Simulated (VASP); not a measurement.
# Sr3Ca (P1) in VASP: single point with PBEsol

Aim: the single point of Sr3Ca with PBEsol.

Everything below comes from runs of VASP 6.6.1. Logs are shortened: lines on timing, memory, paths and dates and some standing lists are left out, and cuts for length are marked.

**1. The cell of the first run**

The typed cell holds 4 atoms: a = 5.989 Å, b = 5.989 Å, c = 5.989 Å, α = 90.00°, β = 90.00°, γ = 90.00°.

**2. Single point, PBEsol (one atom moved)**

Contents of INCAR:

```
SYSTEM = Sr3Ca
PREC = Accurate
ENCUT = 520
EDIFF = 1E-7
ISMEAR = 0
SIGMA = 0.1
LREAL = .False.
LASPH = .True.
NELM = 100
ALGO = Normal
ISIF = 2
LWAVE = .False.
LCHARG = .True.
GGA = PS
LELF = .True.
LVHAR = .True.
NBANDS = 28
```

Contents of KPOINTS:

```
regular mesh
0
Gamma
  6 6 6
  0 0 0
```

Contents of POSCAR:

```
Sr3Ca
1.0
    5.9887522367      0.0000000000      0.0000000000
    0.0000000000      5.9887522367      0.0000000000
    0.0000000000      0.0000000000      5.9887522367
Sr Ca
3 1
Direct
   -0.0051947382      0.4951726171      0.4975153422
    0.5000000000      0.0000000000      0.5000000000
    0.5000000000      0.5000000000      0.0000000000
    0.0000000000      0.0000000000      0.0000000000
```

Potentials or basis: VASP PAW PBE potentials, release 64 (Sr_sv, Ca_sv).

The run is started by

```sh
$ cat potpaw_PBE.64/Sr_sv/POTCAR potpaw_PBE.64/Ca_sv/POTCAR > POTCAR
$ mpirun -np 1 vasp_std > vasp.out
```

OUTCAR:

```text
SYSTEM = Sr3Ca
   PREC = Accurate
   ENCUT = 520
   EDIFF = 1E-7
   ISMEAR = 0
   LREAL = .False.
   LASPH = .True.
   NELM = 100
   ISIF = 2
   GGA = PS

 ion  position               nearest neighbor table
   1  0.995  0.495  0.498-   2 4.19   3 4.20   3 4.22   2 4.23   2 4.24   3 4.25   3 4.27   2 4.28

   2  0.500  0.000  0.500-   1 4.19   1 4.23   3 4.23   3 4.23   3 4.23   3 4.23   1 4.24   1 4.28

   3  0.500  0.500  0.000-   1 4.20   1 4.22   2 4.23   2 4.23   2 4.23   2 4.23   1 4.25   1 4.27

   4  0.000  0.000  0.000-

  LATTYP: Found a simple cubic cell.
 ALAT       =     5.9887522367

  Lattice vectors:

 A1 = (   5.9887522367,   0.0000000000,   0.0000000000)
 A2 = (   0.0000000000,   5.9887522367,   0.0000000000)
 A3 = (   0.0000000000,   0.0000000000,   5.9887522367)

Analysis of symmetry for initial positions (statically):
=====================================================================
 Subroutine PRICEL returns:
 Original cell was already a primitive cell.

 Routine SETGRP: Setting up the symmetry group for a
 simple cubic supercell.

 Subroutine GETGRP returns: Found  1 space group operations
 (whereof  1 operations were pure point group operations)
 out of a pool of 48 trial point group operations.

The static configuration has the point symmetry C_1 .

Analysis of symmetry for dynamics (positions and initial velocities):
=====================================================================
 Subroutine PRICEL returns:
 Original cell was already a primitive cell.

 Routine SETGRP: Setting up the symmetry group for a
 simple cubic supercell.

 Subroutine GETGRP returns: Found  1 space group operations
 (whereof  1 operations were pure point group operations)
 out of a pool of 48 trial point group operations.

The dynamic configuration has the point symmetry C_1 .

 Subroutine INISYM returns: Found  1 space group operations
 (whereof  1 operations are pure point group operations),
 and found     1 'primitive' translations

----------------------------------------------------------------------------------------

                                     Primitive cell

  volume of cell :     214.7875

  direct lattice vectors                    reciprocal lattice vectors
     5.988752237  0.000000000  0.000000000     0.166979691  0.000000000  0.000000000
     0.000000000  5.988752237  0.000000000     0.000000000  0.166979691  0.000000000
     0.000000000  0.000000000  5.988752237     0.000000000  0.000000000  0.166979691

  length of vectors
     5.988752237  5.988752237  5.988752237     0.166979691  0.166979691  0.166979691

  position of ions in fractional coordinates (direct lattice)
     0.994805262  0.495172617  0.497515342
     0.500000000  0.000000000  0.500000000
     0.500000000  0.500000000  0.000000000
     0.000000000  0.000000000  0.000000000

  ion indices of the primitive-cell ions
   primitive index   ion index
                 1           1
                 2           2
                 3           3
                 4           4

----------------------------------------------------------------------------------------

 KPOINTS: regular mesh

Automatic generation of k-mesh.
 Grid dimensions read from file:
 generate k-points for:    6    6    6

 Generating k-lattice:

  Cartesian coordinates                     Fractional coordinates (reciprocal lattice)
     0.027829949  0.000000000  0.000000000     0.166666667  0.000000000  0.000000000
     0.000000000  0.027829949  0.000000000     0.000000000  0.166666667  0.000000000
     0.000000000  0.000000000  0.027829949     0.000000000  0.000000000  0.166666667

  Length of vectors
     0.027829949  0.027829949  0.027829949

  Shift w.r.t. Gamma in fractional coordinates (k-lattice)
     0.000000000  0.000000000  0.000000000

 Subroutine IBZKPT returns following result:
 ===========================================

 Found    112 irreducible k-points:

 Following reciprocal coordinates:
            Coordinates               Weight
  0.000000  0.000000  0.000000      1.000000
  0.166667  0.000000  0.000000      2.000000
  0.000000  0.166667  0.000000      2.000000
  0.000000  0.000000  0.166667      2.000000
  0.333333  0.000000  0.000000      2.000000
  0.000000  0.333333  0.000000      2.000000
[... 16 lines left out ...]
  0.000000 -0.333333  0.166667      2.000000
 -0.166667  0.000000  0.333333      2.000000
 [... further k-points ...]
   k-points           NKPTS =    112   k-points in BZ     NKDIM =    112   number of bands    NBANDS=     28
   number of dos      NEDOS =    301   number of ions     NIONS =      4
   total plane-waves  NPLWV = 110592
   dimension x,y,z NGX =    48 NGY =   48 NGZ =   48
   dimension x,y,z NGXF=    96 NGYF=   96 NGZF=   96
   ions per type =               3   1
   NGX,Y,Z   is equivalent  to a cutoff of  13.32, 13.32, 13.32 a.u.
   NGXF,Y,Z  is equivalent  to a cutoff of  26.65, 26.65, 26.65 a.u.
 SYSTEM =  Sr3Ca
   PREC   = accura    normal or accurate (medium, high low for compatibility)
   ISTART =      0    job   : 0-new  1-cont  2-samecut
   ICHARG =      2    charge: 1-file 2-atom 10-const
   ISPIN  =      1    spin polarized calculation?
   LNONCOLLINEAR =      F non collinear calculations
   LSORBIT =      F    spin-orbit coupling
   LASPH  =      T    aspherical Exc in radial PAW
   ENCUT  =  520.0 eV  38.22 Ry    6.18 a.u.  11.14 11.14 11.14*2*pi/ulx,y,z
   NELM   =    100;   NELMIN=  2; NELMDL= -5     # of ELM steps
   EDIFF  = 0.1E-06   stopping-criterion for ELM
   LREAL  =      F    real-space projection
   EDIFFG = 0.1E-05   stopping-criterion for IOM
   NSW    =      0    number of steps for IOM
   IBRION =     -1    ionic relax: 0-MD 1-quasi-New 2-CG
   NFREE  =      0    steps in history (QN), initial steepest desc. (CG)
   ISIF   =      2    stress and relaxation
   ISYM   =      2    0-nonsym 1-usesym 2-fastsym
   POTIM  = 0.5000    time-step for ionic-motion
   TEBEG  =    0.0;   TEEND  =   0.0 temperature during run
   PSTRESS=    0.0 pullay stress
   NELECT =      40.0000    total number of electrons
   NUPDOWN=      -1.0000    fix difference up-down
   EMIN   =  10.00;   EMAX   =-10.00  energy-range for DOS
   EFERMI =   0.00;   METHOD = LEGACY
   ISMEAR =     0;   SIGMA  =   0.10  broadening in eV -4-tet -1-fermi 0-gaus
   EFERMI_NEDOS =   21; number of points for ismear=-14 and -15
   IALGO  =     38    algorithm
   IMIX   =      4    mixing-type and parameters
     AMIX     =   0.40;   BMIX     =  1.00
     AMIX_MAG =   1.60;   BMIX_MAG =  1.00
  volume/ion in A,a.u.               =      53.70       362.36
  Fermi-wavevector in a.u.,A,eV,Ry     =   0.934886  1.766678 11.891643  0.874011
  Thomas-Fermi vector in A             =   2.061736
   LORBIT       =      0    0 simple, 1 ext, 2 COOP (PROOUT), +10 PAW based schemes
   GGA     = PS    functional components
   LHFCALC =     F    Hartree Fock is set to
   AEXX    =    0.0000 exact exchange contribution
   IVDW    =     0    specifies the selected vdW correction
   LEPSILON=     F    determine dielectric tensor
   LRPA    =     F    only Hartree local field effects (RPA)
 non-spin polarized calculation
 Gauss-broadening in eV      SIGMA  =   0.10
  energy-cutoff  :      520.00
  volume of cell :      214.79
 maximum number of plane-waves:      5832
 NGX is ok and might be reduce to    48
   NGX = 23   NGY = 23   NGZ = 23

 number of electron      39.9999999 magnetization

 Free energy of the ion-electron system (eV)
  ---------------------------------------------------
  ext. energy  EPLUGINS =         0.00000000
  ---------------------------------------------------
  free energy    TOTEN  =        -7.55216861 eV

  energy without entropy =       -7.51853290  energy(sigma->0) =       -7.53535076

 E-fermi :   1.4338     XC(G=0):  -7.4018

 val. band max:        1.4319194742   @ k =   0.0000   0.0000   0.3333
 cond. band min:       1.4360187189   @ k =   0.0000  -0.3333   0.1667
 fundamental gap:      0.0040992447
 Fermi energy:         1.4338000129

 k-point     1 :       0.0000    0.0000    0.0000
  band No.  band energies     occupation
      1     -40.8678      2.00000
      2     -35.0655      2.00000
      3     -35.0498      2.00000
      4     -35.0498      2.00000
      5     -21.9127      2.00000
      6     -21.9126      2.00000
[... 20 lines left out ...]
     27       3.6743      0.00000
     28       3.6754      0.00000

 k-point     2 :       0.1667    0.0000    0.0000
  band No.  band energies     occupation
      1     -40.8678      2.00000
      2     -35.0645      2.00000
      3     -35.0507      2.00000
      4     -35.0498      2.00000
      5     -21.9127      2.00000
      6     -21.9126      2.00000
[... 20 lines left out ...]
     27       3.4934      0.00000
     28       3.7380      0.00000

 k-point     3 :       0.0000    0.1667    0.0000
  band No.  band energies     occupation
      1     -40.8678      2.00000
      2     -35.0645      2.00000
      3     -35.0507      2.00000
      4     -35.0498      2.00000
      5     -21.9127      2.00000
      6     -21.9126      2.00000
[... 20 lines left out ...]
     27       3.4934      0.00000
     28       3.7374      0.00000

 k-point     4 :       0.0000    0.0000    0.1667
  band No.  band energies     occupation
      1     -40.8678      2.00000
      2     -35.0645      2.00000
      3     -35.0508      2.00000
      4     -35.0498      2.00000
      5     -21.9127      2.00000
      6     -21.9126      2.00000
[... 20 lines left out ...]
     27       3.4930      0.00000
     28       3.7384      0.00000

 k-point     5 :       0.3333    0.0000    0.0000
  band No.  band energies     occupation
      1     -40.8678      2.00000
      2     -35.0622      2.00000
      3     -35.0531      2.00000
      4     -35.0498      2.00000
      5     -21.9128      2.00000
      6     -21.9126      2.00000
[... 20 lines left out ...]
     27       3.0667      0.00000
     28       3.9247      0.00000

 k-point     6 :       0.0000    0.3333    0.0000
  band No.  band energies     occupation
      1     -40.8678      2.00000
      2     -35.0622      2.00000
      3     -35.0531      2.00000
      4     -35.0498      2.00000
      5     -21.9128      2.00000
      6     -21.9126      2.00000
[... 463 lines left out ...]
      5     -21.9128      2.00000
      6     -21.9127      2.00000
[... 20 lines left out ...]
     27       2.9653      0.00000
     28       3.7437      0.00000

 k-point    22 :       0.0000    0.1667    0.3333
  band No.  band energies     occupation
      1     -40.8678      2.00000
      2     -35.0614      2.00000
      3     -35.0532      2.00000
      4     -35.0504      2.00000
      5     -21.9128      2.00000
      6     -21.9127      2.00000
[... 20 lines left out ...]
     27       2.9655      0.00000
     28       3.7444      0.00000

 k-point    23 :       0.0000   -0.3333    0.1667
  band No.  band energies     occupation
      1     -40.8678      2.00000
      2     -35.0614      2.00000
      3     -35.0532      2.00000
      4     -35.0505      2.00000
      5     -21.9128      2.00000
      6     -21.9126      2.00000
[... 20 lines left out ...]
     27       2.9653      0.00000
     28       3.7453      0.00000

 k-point    24 :      -0.1667    0.0000    0.3333
  band No.  band energies     occupation
      1     -40.8678      2.00000
      2     -35.0614      2.00000
      3     -35.0532      2.00000
      4     -35.0504      2.00000
      5     -21.9128      2.00000
      6     -21.9126      2.00000
[... 20 lines left out ...]
     27       2.9651      0.00000
     28       3.7434      0.00000

 [... further k-points ...]

------------------------ aborting loop because EDIFF is reached ----------------------------------------

  FORCE on cell =-STRESS in cart. coord.  units (eV):
  Direction    XX          YY          ZZ          XY          YZ          ZX
  --------------------------------------------------------------------------------------
  -------------------------------------------------------------------------------------
  Total       -1.4051959     -1.4051523     -1.4054953      0.0021900      0.0006557      0.0011245
  in kB      -10.4818617    -10.4815359    -10.4840951      0.0163362      0.0048910      0.0083881
  external PRESSURE =     -10.4824976 kB  Pullay stress =       0.0000000 kB

 VOLUME and BASIS-vectors are now :
 -----------------------------------------------------------------------------
  energy-cutoff  :      520.00
  volume of cell :      214.79
      direct lattice vectors                 reciprocal lattice vectors
     5.988752237  0.000000000  0.000000000     0.166979691  0.000000000  0.000000000
     0.000000000  5.988752237  0.000000000     0.000000000  0.166979691  0.000000000
     0.000000000  0.000000000  5.988752237     0.000000000  0.000000000  0.166979691

 POSITION                                       TOTAL-FORCE (eV/Angst)
 -----------------------------------------------------------------------------------
      5.95764      2.96547      2.97950         0.059939      0.045526      0.023444
      2.99438      0.00000      2.99438        -0.026226     -0.024377     -0.002417
      2.99438      2.99438      0.00000        -0.026196     -0.004695     -0.012546
      0.00000      0.00000      0.00000        -0.007517     -0.016454     -0.008482
 -----------------------------------------------------------------------------------
    total drift:                                0.000005      0.000001      0.000015

  FREE ENERGIE OF THE ION-ELECTRON SYSTEM (eV)
  ---------------------------------------------------
  free  energy   TOTEN  =        -7.5521686121 eV

  energy  without entropy=       -7.5185329019  energy(sigma->0) =       -7.53535076
```

Run time: 4.9 min. Hardware: 1 thread of Intel Xeon 6975P-C (Granite Rapids), shared host; peak memory 0.76 GiB.

What came out:

```
Free energy            : -7.5522 eV
Pressure               : -1.0 GPa
Largest force          : 0.079 eV/Å
Band gap on the k mesh : zero (bands 20 and 21 overlap by 0.28 eV)
```

Forces on the atoms (eV/Å):
```
Sr   0.060  0.046  0.023
Sr  -0.026 -0.024 -0.002
Sr  -0.026 -0.005 -0.013
Ca  -0.008 -0.016 -0.008
```

Caveat: the cell differs from its parent crystal (one atom moved); the PAW data sets were made with another functional, which shifts forces and pressure a little.
